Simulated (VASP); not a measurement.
# GaN (P6_3mc) in VASP: notebook

Runs on GaN. Level: PBE. Tasks: single point.

All numbers are computed with VASP 6.6.1; they aren't measurements. Logs are shortened: lines on timing, memory, paths and dates and some standing lists are left out, and cuts for length are marked.

**Measured values to compare with.**

“Studying electronic properties in GaN without electrical contacts using γ-γ vs e−-γ Perturbed Angular Correlations”, 2019, pmc:6823545 quotes, for a bulk crystal of GaN: band gap 3.503 ± 0.005 eV (direct).

The runs below are set against these values where they give the same quantity.

## (1) The cell of the first run

Symmetry: P6_3mc, No. 186, hexagonal system. The conventional cell has a = 3.173 Å, b = 3.173 Å, c = 5.170 Å, α = 90.00°, β = 90.00°, γ = 120.00°. Within 2.6 Å of Ga (site symmetry 3m) lie 4 N at 1.94 to 1.95 Å. Within 2.6 Å of N (site symmetry 3m) lie 4 Ga at 1.94 to 1.95 Å.

## (2) Single point, PBE

Contents of INCAR:

```
  ALGO = Normal
  EDIFF = 1E-7
  ENCUT = 520
  GGA = PE
  ISIF = 2
  ISMEAR = 0
  LASPH = True
  LCHARG = False
  LREAL = False
  LWAVE = False
  NBANDS = 26
  NELM = 100
  PREC = Accurate
  SIGMA = 0.01
```

Contents of KPOINTS:

```
k-points
0
Gamma
  12 12 6
```

Contents of POSCAR:

```
GaN
1.0
    3.1733086185      0.0000000000      0.0000000000
   -1.5866543092      2.7481658777      0.0000000000
    0.0000000000      0.0000000000      5.1699942632
Ga N
2 2
Direct
    0.3333333333      0.6666666667     -0.0007953834
    0.6666666667      0.3333333333      0.4992046166
    0.3333333333      0.6666666667      0.3757953834
    0.6666666667      0.3333333333      0.8757953834
```

Potentials or basis: VASP PAW PBE potentials, release 64 (Ga_d, N).

Started as:

```sh
> cat potpaw_PBE.64/Ga_d/POTCAR potpaw_PBE.64/N/POTCAR > POTCAR
> mpirun -np 1 vasp_std > vasp.out
```

OUTCAR:

```text
EDIFF = 1E-7
   ENCUT = 520
   GGA = PE
   ISIF = 2
   ISMEAR = 0
   LASPH = True
   LREAL = False
   NELM = 100
   PREC = Accurate

 ion  position               nearest neighbor table
   1  0.333  0.667  0.999-   4 1.94   4 1.94   4 1.94   3 1.95
   2  0.667  0.333  0.499-   3 1.94   3 1.94   3 1.94   4 1.95
   3  0.333  0.667  0.376-   2 1.94   2 1.94   2 1.94   1 1.95
   4  0.667  0.333  0.876-   1 1.94   1 1.94   1 1.94   2 1.95

  LATTYP: Found a hexagonal cell.
 ALAT       =     3.1733086185
 C/A-ratio  =     1.6292125616

  Lattice vectors:

 A1 = (   3.1733086185,   0.0000000000,   0.0000000000)
 A2 = (  -1.5866543092,   2.7481658777,   0.0000000000)
 A3 = (   0.0000000000,   0.0000000000,   5.1699942632)

Analysis of symmetry for initial positions (statically):
=====================================================================
 Subroutine PRICEL returns:
 Original cell was already a primitive cell.

 Routine SETGRP: Setting up the symmetry group for a
 hexagonal supercell.

 Subroutine GETGRP returns: Found 12 space group operations
 (whereof  6 operations were pure point group operations)
 out of a pool of 24 trial point group operations.

The static configuration has the point symmetry C_3v.
 The point group associated with its full space group is C_6v.

Analysis of symmetry for dynamics (positions and initial velocities):
=====================================================================
 Subroutine PRICEL returns:
 Original cell was already a primitive cell.

 Routine SETGRP: Setting up the symmetry group for a
 hexagonal supercell.

 Subroutine GETGRP returns: Found 12 space group operations
 (whereof  6 operations were pure point group operations)
 out of a pool of 24 trial point group operations.

The dynamic configuration has the point symmetry C_3v.
 The point group associated with its full space group is C_6v.

 Subroutine INISYM returns: Found 12 space group operations
 (whereof  6 operations are pure point group operations),
 and found     1 'primitive' translations

----------------------------------------------------------------------------------------

                                     Primitive cell

  volume of cell :      45.0864

  direct lattice vectors                    reciprocal lattice vectors
     3.173308619  0.000000000  0.000000000     0.315128505  0.181939527  0.000000000
    -1.586654309  2.748165878  0.000000000     0.000000000  0.363879054  0.000000000
     0.000000000  0.000000000  5.169994263     0.000000000  0.000000000  0.193423812

  length of vectors
     3.173308619  3.173308619  5.169994263     0.363879054  0.363879054  0.193423812

  position of ions in fractional coordinates (direct lattice)
     0.333333333  0.666666667  0.999204617
     0.666666667  0.333333333  0.499204617
     0.333333333  0.666666667  0.375795383
     0.666666667  0.333333333  0.875795383

  ion indices of the primitive-cell ions
   primitive index   ion index
                 1           1
                 2           2
                 3           3
                 4           4

----------------------------------------------------------------------------------------

 KPOINTS: k-points

Automatic generation of k-mesh.
 Grid dimensions read from file:
 generate k-points for:   12   12    6

 Generating k-lattice:

  Cartesian coordinates                     Fractional coordinates (reciprocal lattice)
     0.026260709  0.015161627  0.000000000     0.083333333  0.000000000  0.000000000
     0.000000000  0.030323255  0.000000000     0.000000000  0.083333333  0.000000000
     0.000000000  0.000000000  0.032237302     0.000000000  0.000000000  0.166666667

  Length of vectors
     0.030323255  0.030323255  0.032237302

  Shift w.r.t. Gamma in fractional coordinates (k-lattice)
     0.000000000  0.000000000  0.000000000

 Subroutine IBZKPT returns following result:
 ===========================================

 Found     76 irreducible k-points:

 Following reciprocal coordinates:
            Coordinates               Weight
  0.000000  0.000000  0.000000      1.000000
  0.083333  0.000000  0.000000      6.000000
  0.166667  0.000000  0.000000      6.000000
  0.250000 -0.000000  0.000000      6.000000
  0.333333 -0.000000  0.000000      6.000000
  0.416667 -0.000000  0.000000      6.000000
[... 16 lines left out ...]
  0.250000 -0.000000  0.166667     12.000000
  0.333333 -0.000000  0.166667     12.000000
 [... further k-points ...]
   k-points           NKPTS =     76   k-points in BZ     NKDIM =     76   number of bands    NBANDS=     26
   number of dos      NEDOS =    301   number of ions     NIONS =      4
   total plane-waves  NPLWV =  23040
   dimension x,y,z NGX =    24 NGY =   24 NGZ =   40
   dimension x,y,z NGXF=    48 NGYF=   48 NGZF=   80
   ions per type =               2   2
   NGX,Y,Z   is equivalent  to a cutoff of  12.57, 12.57, 12.86 a.u.
   NGXF,Y,Z  is equivalent  to a cutoff of  25.15, 25.15, 25.72 a.u.
 SYSTEM =  unknown system
   PREC   = accura    normal or accurate (medium, high low for compatibility)
   ISTART =      0    job   : 0-new  1-cont  2-samecut
   ICHARG =      2    charge: 1-file 2-atom 10-const
   ISPIN  =      1    spin polarized calculation?
   LNONCOLLINEAR =      F non collinear calculations
   LSORBIT =      F    spin-orbit coupling
   LASPH  =      T    aspherical Exc in radial PAW
   ENCUT  =  520.0 eV  38.22 Ry    6.18 a.u.   5.90  5.90  9.61*2*pi/ulx,y,z
   NELM   =    100;   NELMIN=  2; NELMDL= -5     # of ELM steps
   EDIFF  = 0.1E-06   stopping-criterion for ELM
   LREAL  =      F    real-space projection
   EDIFFG = 0.1E-05   stopping-criterion for IOM
   NSW    =      0    number of steps for IOM
   IBRION =     -1    ionic relax: 0-MD 1-quasi-New 2-CG
   NFREE  =      0    steps in history (QN), initial steepest desc. (CG)
   ISIF   =      2    stress and relaxation
   ISYM   =      2    0-nonsym 1-usesym 2-fastsym
   POTIM  = 0.5000    time-step for ionic-motion
   TEBEG  =    0.0;   TEEND  =   0.0 temperature during run
   PSTRESS=    0.0 pullay stress
   NELECT =      36.0000    total number of electrons
   NUPDOWN=      -1.0000    fix difference up-down
   EMIN   =  10.00;   EMAX   =-10.00  energy-range for DOS
   EFERMI =   0.00;   METHOD = LEGACY
   ISMEAR =     0;   SIGMA  =   0.01  broadening in eV -4-tet -1-fermi 0-gaus
   EFERMI_NEDOS =   21; number of points for ismear=-14 and -15
   IALGO  =     38    algorithm
   IMIX   =      4    mixing-type and parameters
     AMIX     =   0.40;   BMIX     =  1.00
     AMIX_MAG =   1.60;   BMIX_MAG =  1.00
  volume/ion in A,a.u.               =      11.27        76.06
  Fermi-wavevector in a.u.,A,eV,Ry     =   1.518777  2.870072 31.384318  2.306682
  Thomas-Fermi vector in A             =   2.627852
   LORBIT       =      0    0 simple, 1 ext, 2 COOP (PROOUT), +10 PAW based schemes
   GGA     = PE    functional components
   LHFCALC =     F    Hartree Fock is set to
   AEXX    =    0.0000 exact exchange contribution
   IVDW    =     0    specifies the selected vdW correction
   LEPSILON=     F    determine dielectric tensor
   LRPA    =     F    only Hartree local field effects (RPA)
 non-spin polarized calculation
 Gauss-broadening in eV      SIGMA  =   0.01
  energy-cutoff  :      520.00
  volume of cell :       45.09
 maximum number of plane-waves:      1236
 NGX is ok and might be reduce to    24
   NGX = 11   NGY = 11   NGZ = 19

 number of electron      36.0000008 magnetization

 Free energy of the ion-electron system (eV)
  ---------------------------------------------------
  ext. energy  EPLUGINS =         0.00000000
  ---------------------------------------------------
  free energy    TOTEN  =       -24.27927368 eV

  energy without entropy =      -24.27927368  energy(sigma->0) =      -24.27927368

 E-fermi :   5.5731     XC(G=0): -11.7407

 val. band max:        5.4647747849   @ k =   0.0000   0.0000   0.0000
 cond. band min:       7.4637012962   @ k =   0.0000   0.0000   0.0000
 fundamental gap:      1.9989265113
 Fermi energy:         5.5731244560

 k-point     1 :       0.0000    0.0000    0.0000
  band No.  band energies     occupation
      1     -10.6299      2.00000
      2      -9.6654      2.00000
      3      -7.9853      2.00000
      4      -7.9693      2.00000
      5      -7.9693      2.00000
      6      -7.9055      2.00000
[... 18 lines left out ...]
     25      17.2709      0.00000
     26      17.2709      0.00000

 k-point     2 :       0.0833    0.0000    0.0000
  band No.  band energies     occupation
      1     -10.5595      2.00000
      2      -9.6466      2.00000
      3      -7.9790      2.00000
      4      -7.9589      2.00000
      5      -7.9472      2.00000
      6      -7.8977      2.00000
[... 18 lines left out ...]
     25      16.9176      0.00000
     26      17.4278      0.00000

 k-point     3 :       0.1667    0.0000    0.0000
  band No.  band energies     occupation
      1     -10.3671      2.00000
      2      -9.6001      2.00000
      3      -7.9540      2.00000
      4      -7.9333      2.00000
      5      -7.8900      2.00000
      6      -7.8586      2.00000
[... 18 lines left out ...]
     25      16.9380      0.00000
     26      17.7921      0.00000

 k-point     4 :       0.2500   -0.0000    0.0000
  band No.  band energies     occupation
      1     -10.1105      2.00000
      2      -9.5485      2.00000
      3      -7.9281      2.00000
      4      -7.9079      2.00000
      5      -7.8422      2.00000
      6      -7.7992      2.00000
[... 18 lines left out ...]
     25      16.9761      0.00000
     26      18.3194      0.00000
[... 496 lines left out ...]
      1     -10.2948      2.00000
      2      -9.6238      2.00000
      3      -7.9502      2.00000
      4      -7.9298      2.00000
      5      -7.8915      2.00000
      6      -7.8595      2.00000
[... 18 lines left out ...]
     25      16.5342      0.00000
     26      17.5799      0.00000

 k-point    23 :       0.2500   -0.0000    0.1667
  band No.  band energies     occupation
      1     -10.0520      2.00000
      2      -9.5628      2.00000
      3      -7.9286      2.00000
      4      -7.9012      2.00000
      5      -7.8560      2.00000
      6      -7.8070      2.00000
[... 18 lines left out ...]
     25      16.6495      0.00000
     26      18.1099      0.00000

 k-point    24 :       0.3333   -0.0000    0.1667
  band No.  band energies     occupation
      1      -9.8329      2.00000
      2      -9.5171      2.00000
      3      -7.9201      2.00000
      4      -7.8846      2.00000
      5      -7.8275      2.00000
      6      -7.7565      2.00000
[... 18 lines left out ...]
     25      16.8841      0.00000
     26      18.6815      0.00000

 [... further k-points ...]

------------------------ aborting loop because EDIFF is reached ----------------------------------------

  FORCE on cell =-STRESS in cart. coord.  units (eV):
  Direction    XX          YY          ZZ          XY          YZ          ZX
  --------------------------------------------------------------------------------------
  -------------------------------------------------------------------------------------
  Total        2.2506166      2.2506166      2.2631337      0.0000000      0.0000000      0.0000000
  in kB       79.9773068     79.9773068     80.4221143      0.0000000      0.0000000      0.0000000
  external PRESSURE =      80.1255760 kB  Pullay stress =       0.0000000 kB

 VOLUME and BASIS-vectors are now :
 -----------------------------------------------------------------------------
  energy-cutoff  :      520.00
  volume of cell :       45.09
      direct lattice vectors                 reciprocal lattice vectors
     3.173308619  0.000000000  0.000000000     0.315128505  0.181939527  0.000000000
    -1.586654309  2.748165878  0.000000000     0.000000000  0.363879054  0.000000000
     0.000000000  0.000000000  5.169994263     0.000000000  0.000000000  0.193423812

 POSITION                                       TOTAL-FORCE (eV/Angst)
 -----------------------------------------------------------------------------------
     -0.00000      1.83211      5.16588        -0.000000      0.000000      0.000031
      1.58665      0.91606      2.58089         0.000000      0.000000      0.000031
     -0.00000      1.83211      1.94286         0.000000      0.000000     -0.000031
      1.58665      0.91606      4.52786        -0.000000      0.000000     -0.000031
 -----------------------------------------------------------------------------------
    total drift:                               -0.000001     -0.000001     -0.000506

  FREE ENERGIE OF THE ION-ELECTRON SYSTEM (eV)
  ---------------------------------------------------
  free  energy   TOTEN  =       -24.2792736835 eV

  energy  without entropy=      -24.2792736835  energy(sigma->0) =      -24.27927368
```

Run time: 1.9 min. Hardware: 1 thread of Intel Xeon 8259CL, shared host; peak memory 0.21 GiB.

Results:

- Free energy: -24.2793 eV
- Pressure: 8.0 GPa
- Band gap on the k mesh: 2.00 eV

Caveat: the cell stands under pressure.

## (3) Single point, PBE

This run uses another cell than the first one, of 11.76 Å³/atom.

Contents of INCAR:

```
ALGO     = Normal         # electronic algorithm
EDIFF    = 1E-7           # SCF threshold, eV
ENCUT    = 520            # plane-wave cutoff, eV
GGA      = PE             # functional
ISIF     = 2              # what is computed and relaxed
ISMEAR   = 0              # smearing method
LASPH    = T              # aspherical terms in the spheres
LCHARG   = F              # write CHGCAR
LREAL    = F              # projectors in reciprocal space
LWAVE    = F              # write WAVECAR
NBANDS   = 26             # bands
NELM     = 100            # most SCF steps
PREC     = Accurate       # precision mode
SIGMA    = 0.02           # smearing width, eV
```

KPOINTS is that of step 2.

Contents of POSCAR:

```
GaN
1.0
    3.2184289160      0.0000000000      0.0000000000
   -1.6092144580      2.7872412015      0.0000000000
    0.0000000000      0.0000000000      5.2430304729
Ga N
2 2
Direct
    0.3333333333      0.6666666667     -0.0008683125
    0.6666666667      0.3333333333      0.4991316875
    0.3333333333      0.6666666667      0.3758683125
    0.6666666667      0.3333333333      0.8758683125
```

Potentials or basis: VASP PAW PBE potentials, release 64 (Ga_d, N).

Started as:

```sh
> cat potpaw_PBE.64/Ga_d/POTCAR potpaw_PBE.64/N/POTCAR > POTCAR
> mpirun -np 1 vasp_std > vasp.out
```

Wall time 2 min (1 thread of Intel Xeon 8259CL, shared host); peak memory 0.21 GiB.

Results (log left out):

- Free energy: -24.3279 eV
- Pressure: 0.1 GPa
- Band gap on the k mesh: 1.72 eV

Levels at points of the mesh, in eV from the valence-band top:
```
           k point  band 16  band 17  band 18  band 19  band 20  band 21
(0.00, 0.00, 0.00)    -0.04     0.00     0.00     1.72     4.07     9.02
(0.50, 0.00, 0.00)    -2.64    -2.11    -0.96     4.98     5.37     5.98
(0.00, 0.00, 0.50)    -0.51    -0.51    -0.51     4.06     4.06     8.31
(0.50, 0.00, 0.50)    -1.87    -1.83    -1.83     4.31     4.31     7.58
```

## (4) Comparison with measurements

Step 3. A measured gap of GaN is 3.503 eV (direct; quoted in “Studying electronic properties in GaN without electrical contacts using γ-γ vs e−-γ Perturbed Angular Correlations”, 2019, pmc:6823545); the calculated 1.72 eV misses it by -1.79 eV. So large a miss can be the level of theory's own, or it may mean another phase, state or a wrong row. Spin-orbit coupling on Ga is left out. The value is that of PBE, without temperature or zero-point motion. Semilocal functionals fall short of measured gaps as a rule.
